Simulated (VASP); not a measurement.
# Mo2C (P-3m1) in VASP: single point with PBEsol

Aim: the single point of Mo2C with PBEsol.

Program: VASP 6.6.1. These are calculated values, not measurements. Logs are shortened: lines on timing, memory, paths and dates and some standing lists are left out, and cuts for length are marked.

**1. The cell of the first run**

The structure is trigonal, space group P-3m1 (No. 164). Conventional cell: a = 3.020 Å, b = 3.020 Å, c = 4.654 Å, α = 90.00°, β = 90.00°, γ = 120.00°. Mo (site symmetry 3m) has 3 C at 2.08 Å within 2.7 Å. C (site symmetry -3m) has 6 Mo at 2.08 Å within 2.7 Å.

**2. Single point, PBEsol (strained)**

The input, INCAR:

```
  PREC = Accurate
  ENCUT = 520
  EDIFF = 1E-7
  ISMEAR = 0
  SIGMA = 0.1
  LREAL = F
  LASPH = T
  NELM = 100
  ALGO = Normal
  ISIF = 2
  LWAVE = F
  LCHARG = F
  GGA = PS
  NBANDS = 23
```

The input, KPOINTS:

```
regular mesh
0
Gamma
  15 15 10
```

The input, POSCAR:

```
Mo2C
1.0
    3.0200799966      0.0000000000      0.0000000000
   -1.5100399983      2.6154659985      0.0000000000
    0.0000000000      0.0000000000      4.6539406806
Mo C
2 1
Direct
    0.3333333300      0.6666666700      0.2576888197
    0.6666666700      0.3333333300      0.7423111803
    0.0000000000      0.0000000000      0.5000000000
```

Potentials or basis: VASP PAW PBE potentials, release 64 (Mo_sv, C).

Launch:

```sh
cat potpaw_PBE.64/Mo_sv/POTCAR potpaw_PBE.64/C/POTCAR > POTCAR
mpirun -np 1 vasp_std > vasp.out
```

OUTCAR:

```text
PREC = Accurate
   ENCUT = 520
   EDIFF = 1E-7
   ISMEAR = 0
   LREAL = F
   LASPH = T
   NELM = 100
   ISIF = 2
   GGA = PS

 ion  position               nearest neighbor table
   1  0.333  0.667  0.258-   3 2.08   3 2.08   3 2.08   2 2.85   2 2.85   2 2.85   2 2.97   2 2.97
                             2 2.97
   2  0.667  0.333  0.742-   3 2.08   3 2.08   3 2.08   1 2.85   1 2.85   1 2.85   1 2.97   1 2.97
                             1 2.97
   3  0.000  0.000  0.500-   1 2.08   2 2.08   1 2.08   2 2.08   2 2.08   1 2.08

  LATTYP: Found a hexagonal cell.
 ALAT       =     3.0200799966
 C/A-ratio  =     1.5409991410

  Lattice vectors:

 A1 = (   3.0200799966,   0.0000000000,   0.0000000000)
 A2 = (  -1.5100399983,   2.6154659985,   0.0000000000)
 A3 = (   0.0000000000,   0.0000000000,   4.6539406806)

Analysis of symmetry for initial positions (statically):
=====================================================================
 Subroutine PRICEL returns:
 Original cell was already a primitive cell.

 Routine SETGRP: Setting up the symmetry group for a
 hexagonal supercell.

 Subroutine GETGRP returns: Found 12 space group operations
 (whereof 12 operations were pure point group operations)
 out of a pool of 24 trial point group operations.

The static configuration has the point symmetry D_3d.

Analysis of symmetry for dynamics (positions and initial velocities):
=====================================================================
 Subroutine PRICEL returns:
 Original cell was already a primitive cell.

 Routine SETGRP: Setting up the symmetry group for a
 hexagonal supercell.

 Subroutine GETGRP returns: Found 12 space group operations
 (whereof 12 operations were pure point group operations)
 out of a pool of 24 trial point group operations.

The dynamic configuration has the point symmetry D_3d.

 Subroutine INISYM returns: Found 12 space group operations
 (whereof 12 operations are pure point group operations),
 and found     1 'primitive' translations

----------------------------------------------------------------------------------------

                                     Primitive cell

  volume of cell :      36.7611

  direct lattice vectors                    reciprocal lattice vectors
     3.020079997  0.000000000  0.000000000     0.331117057  0.191170522  0.000000000
    -1.510039998  2.615465998  0.000000000     0.000000000  0.382341044  0.000000000
     0.000000000  0.000000000  4.653940681     0.000000000  0.000000000  0.214871669

  length of vectors
     3.020079997  3.020079997  4.653940681     0.382341044  0.382341044  0.214871669

  position of ions in fractional coordinates (direct lattice)
     0.333333330  0.666666670  0.257688820
     0.666666670  0.333333330  0.742311180
     0.000000000  0.000000000  0.500000000

  ion indices of the primitive-cell ions
   primitive index   ion index
                 1           1
                 2           2
                 3           3

----------------------------------------------------------------------------------------

 KPOINTS: regular mesh

Automatic generation of k-mesh.
 Grid dimensions read from file:
 generate k-points for:   15   15   10

 Generating k-lattice:

  Cartesian coordinates                     Fractional coordinates (reciprocal lattice)
     0.022074470  0.012744701  0.000000000     0.066666667  0.000000000  0.000000000
     0.000000000  0.025489403  0.000000000     0.000000000  0.066666667  0.000000000
     0.000000000  0.000000000  0.021487167     0.000000000  0.000000000  0.100000000

  Length of vectors
     0.025489403  0.025489403  0.021487167

  Shift w.r.t. Gamma in fractional coordinates (k-lattice)
     0.000000000  0.000000000  0.000000000

 Subroutine IBZKPT returns following result:
 ===========================================

 Found    238 irreducible k-points:

 Following reciprocal coordinates:
            Coordinates               Weight
  0.000000  0.000000  0.000000      1.000000
  0.066667  0.000000  0.000000      6.000000
  0.133333 -0.000000  0.000000      6.000000
  0.200000 -0.000000  0.000000      6.000000
  0.266667 -0.000000  0.000000      6.000000
  0.333333  0.000000  0.000000      6.000000
[... 16 lines left out ...]
  0.333333  0.200000  0.000000     12.000000
  0.400000  0.200000  0.000000      6.000000
 [... further k-points ...]
   k-points           NKPTS =    238   k-points in BZ     NKDIM =    238   number of bands    NBANDS=     23
   number of dos      NEDOS =    301   number of ions     NIONS =      3
   total plane-waves  NPLWV =  20736
   dimension x,y,z NGX =    24 NGY =   24 NGZ =   36
   dimension x,y,z NGXF=    48 NGYF=   48 NGZF=   72
   ions per type =               2   1
   NGX,Y,Z   is equivalent  to a cutoff of  13.21, 13.21, 12.86 a.u.
   NGXF,Y,Z  is equivalent  to a cutoff of  26.42, 26.42, 25.72 a.u.
 SYSTEM =  unknown system
   PREC   = accura    normal or accurate (medium, high low for compatibility)
   ISTART =      0    job   : 0-new  1-cont  2-samecut
   ICHARG =      2    charge: 1-file 2-atom 10-const
   ISPIN  =      1    spin polarized calculation?
   LNONCOLLINEAR =      F non collinear calculations
   LSORBIT =      F    spin-orbit coupling
   LASPH  =      T    aspherical Exc in radial PAW
   ENCUT  =  520.0 eV  38.22 Ry    6.18 a.u.   5.62  5.62  8.65*2*pi/ulx,y,z
   NELM   =    100;   NELMIN=  2; NELMDL= -5     # of ELM steps
   EDIFF  = 0.1E-06   stopping-criterion for ELM
   LREAL  =      F    real-space projection
   EDIFFG = 0.1E-05   stopping-criterion for IOM
   NSW    =      0    number of steps for IOM
   IBRION =     -1    ionic relax: 0-MD 1-quasi-New 2-CG
   NFREE  =      0    steps in history (QN), initial steepest desc. (CG)
   ISIF   =      2    stress and relaxation
   ISYM   =      2    0-nonsym 1-usesym 2-fastsym
   POTIM  = 0.5000    time-step for ionic-motion
   TEBEG  =    0.0;   TEEND  =   0.0 temperature during run
   PSTRESS=    0.0 pullay stress
   NELECT =      32.0000    total number of electrons
   NUPDOWN=      -1.0000    fix difference up-down
   EMIN   =  10.00;   EMAX   =-10.00  energy-range for DOS
   EFERMI =   0.00;   METHOD = LEGACY
   ISMEAR =     0;   SIGMA  =   0.10  broadening in eV -4-tet -1-fermi 0-gaus
   EFERMI_NEDOS =   21; number of points for ismear=-14 and -15
   IALGO  =     38    algorithm
   IMIX   =      4    mixing-type and parameters
     AMIX     =   0.40;   BMIX     =  1.00
     AMIX_MAG =   1.60;   BMIX_MAG =  1.00
  volume/ion in A,a.u.               =      12.25        82.69
  Fermi-wavevector in a.u.,A,eV,Ry     =   1.563131  2.953889 33.244182  2.443378
  Thomas-Fermi vector in A             =   2.665947
   LORBIT       =      0    0 simple, 1 ext, 2 COOP (PROOUT), +10 PAW based schemes
   GGA     = PS    functional components
   LHFCALC =     F    Hartree Fock is set to
   AEXX    =    0.0000 exact exchange contribution
   IVDW    =     0    specifies the selected vdW correction
   LEPSILON=     F    determine dielectric tensor
   LRPA    =     F    only Hartree local field effects (RPA)
 non-spin polarized calculation
 Gauss-broadening in eV      SIGMA  =   0.10
  energy-cutoff  :      520.00
  volume of cell :       36.76
 maximum number of plane-waves:      1019
 NGX is ok and might be reduce to    24
   NGX = 11   NGY = 11   NGZ = 17

 number of electron      31.9999999 magnetization

 Free energy of the ion-electron system (eV)
  ---------------------------------------------------
  ext. energy  EPLUGINS =         0.00000000
  ---------------------------------------------------
  free energy    TOTEN  =       -33.52584988 eV

  energy without entropy =      -33.51872827  energy(sigma->0) =      -33.52228908

 E-fermi :  12.4157     XC(G=0): -13.5015

 val. band max:       12.4114474064   @ k =   0.0000   0.0667   0.3000
 cond. band min:      12.4230228193   @ k =   0.0000   0.1333   0.3000
 fundamental gap:      0.0115754129
 Fermi energy:        12.4156563462

 k-point     1 :       0.0000    0.0000    0.0000
  band No.  band energies     occupation
      1     -49.0940      2.00000
      2     -48.9133      2.00000
      3     -23.7375      2.00000
      4     -22.9501      2.00000
      5     -22.9501      2.00000
      6     -22.7989      2.00000
[... 15 lines left out ...]
     22      19.5889      0.00000
     23      19.5889      0.00000

 k-point     2 :       0.0667    0.0000    0.0000
  band No.  band energies     occupation
      1     -49.0891      2.00000
      2     -48.9119      2.00000
      3     -23.7243      2.00000
      4     -22.9793      2.00000
      5     -22.9616      2.00000
      6     -22.8251      2.00000
[... 15 lines left out ...]
     22      19.3677      0.00000
     23      19.5455      0.00000

 k-point     3 :       0.1333   -0.0000    0.0000
  band No.  band energies     occupation
      1     -49.0749      2.00000
      2     -48.9079      2.00000
      3     -23.6859      2.00000
      4     -23.0616      2.00000
      5     -22.9925      2.00000
      6     -22.8980      2.00000
[... 15 lines left out ...]
     22      18.9925      0.00000
     23      19.3999      0.00000

 k-point     4 :       0.2000   -0.0000    0.0000
  band No.  band energies     occupation
      1     -49.0534      2.00000
      2     -48.9028      2.00000
      3     -23.6271      2.00000
      4     -23.1816      2.00000
      5     -23.0349      2.00000
      6     -23.0019      2.00000
[... 15 lines left out ...]
     22      18.5832      0.00000
     23      19.1095      0.00000

 k-point     5 :       0.2667   -0.0000    0.0000
  band No.  band energies     occupation
      1     -49.0273      2.00000
      2     -48.8981      2.00000
      3     -23.5581      2.00000
      4     -23.3151      2.00000
      5     -23.1149      2.00000
      6     -23.0809      2.00000
[... 434 lines left out ...]
 k-point    22 :       0.2667    0.2000    0.0000
  band No.  band energies     occupation
      1     -48.9699      2.00000
      2     -48.8971      2.00000
      3     -23.5134      2.00000
      4     -23.3803      2.00000
      5     -23.3105      2.00000
      6     -23.1169      2.00000
[... 15 lines left out ...]
     22      17.5806      0.00000
     23      19.6167      0.00000

 k-point    23 :       0.3333    0.2000    0.0000
  band No.  band energies     occupation
      1     -48.9506      2.00000
      2     -48.9016      2.00000
      3     -23.5568      2.00000
      4     -23.3823      2.00000
      5     -23.2797      2.00000
      6     -23.1573      2.00000
[... 15 lines left out ...]
     22      17.7014      0.00000
     23      20.5765      0.00000

 k-point    24 :       0.4000    0.2000    0.0000
  band No.  band energies     occupation
      1     -48.9420      2.00000
      2     -48.9049      2.00000
      3     -23.5746      2.00000
      4     -23.3758      2.00000
      5     -23.2786      2.00000
      6     -23.1619      2.00000
[... 15 lines left out ...]
     22      17.7436      0.00000
     23      20.9978      0.00000

 [... further k-points ...]

------------------------ aborting loop because EDIFF is reached ----------------------------------------

  FORCE on cell =-STRESS in cart. coord.  units (eV):
  Direction    XX          YY          ZZ          XY          YZ          ZX
  --------------------------------------------------------------------------------------
  -------------------------------------------------------------------------------------
  Total        1.4423391      1.4423391      0.5927595      0.0000000     -0.0000000      0.0000000
  in kB       62.8622016     62.8622016     25.8345420      0.0000000     -0.0000000      0.0000000
  external PRESSURE =      50.5196484 kB  Pullay stress =       0.0000000 kB

 VOLUME and BASIS-vectors are now :
 -----------------------------------------------------------------------------
  energy-cutoff  :      520.00
  volume of cell :       36.76
      direct lattice vectors                 reciprocal lattice vectors
     3.020079997  0.000000000  0.000000000     0.331117057  0.191170522  0.000000000
    -1.510039998  2.615465998  0.000000000     0.000000000  0.382341044  0.000000000
     0.000000000  0.000000000  4.653940681     0.000000000  0.000000000  0.214871669

 POSITION                                       TOTAL-FORCE (eV/Angst)
 -----------------------------------------------------------------------------------
     -0.00000      1.74364      1.19927         0.000000     -0.000000     -1.291195
      1.51004      0.87182      3.45467        -0.000000      0.000000      1.291195
      0.00000      0.00000      2.32697        -0.000000      0.000000      0.000000
 -----------------------------------------------------------------------------------
    total drift:                                0.000000     -0.000000      0.000000

  FREE ENERGIE OF THE ION-ELECTRON SYSTEM (eV)
  ---------------------------------------------------
  free  energy   TOTEN  =       -33.5258498819 eV

  energy  without entropy=      -33.5187282723  energy(sigma->0) =      -33.52228908
```

Wall time 2.1 min (1 thread of AMD EPYC 7R13 (Zen 3), shared host); peak memory 0.26 GiB.

Results:

```
Free energy            : -33.5258 eV
Pressure               : 5.1 GPa
Largest force          : 1.291 eV/Å
Band gap on the k mesh : zero (bands 16 and 17 overlap by 2.71 eV)
```

Forces in eV/Å, atoms in the order of the input:
```
Mo   0.000  0.000 -1.291
Mo   0.000  0.000  1.291
C    0.000  0.000  0.000
```

Stress tensor (GPa, compression positive):
```
6.29 0.00 0.00
0.00 6.29 0.00
0.00 0.00 2.58
```

Caveat: the cell differs from its parent crystal (strained); the cell stands under pressure; the PAW data sets were made with another functional, which shifts forces and pressure a little.
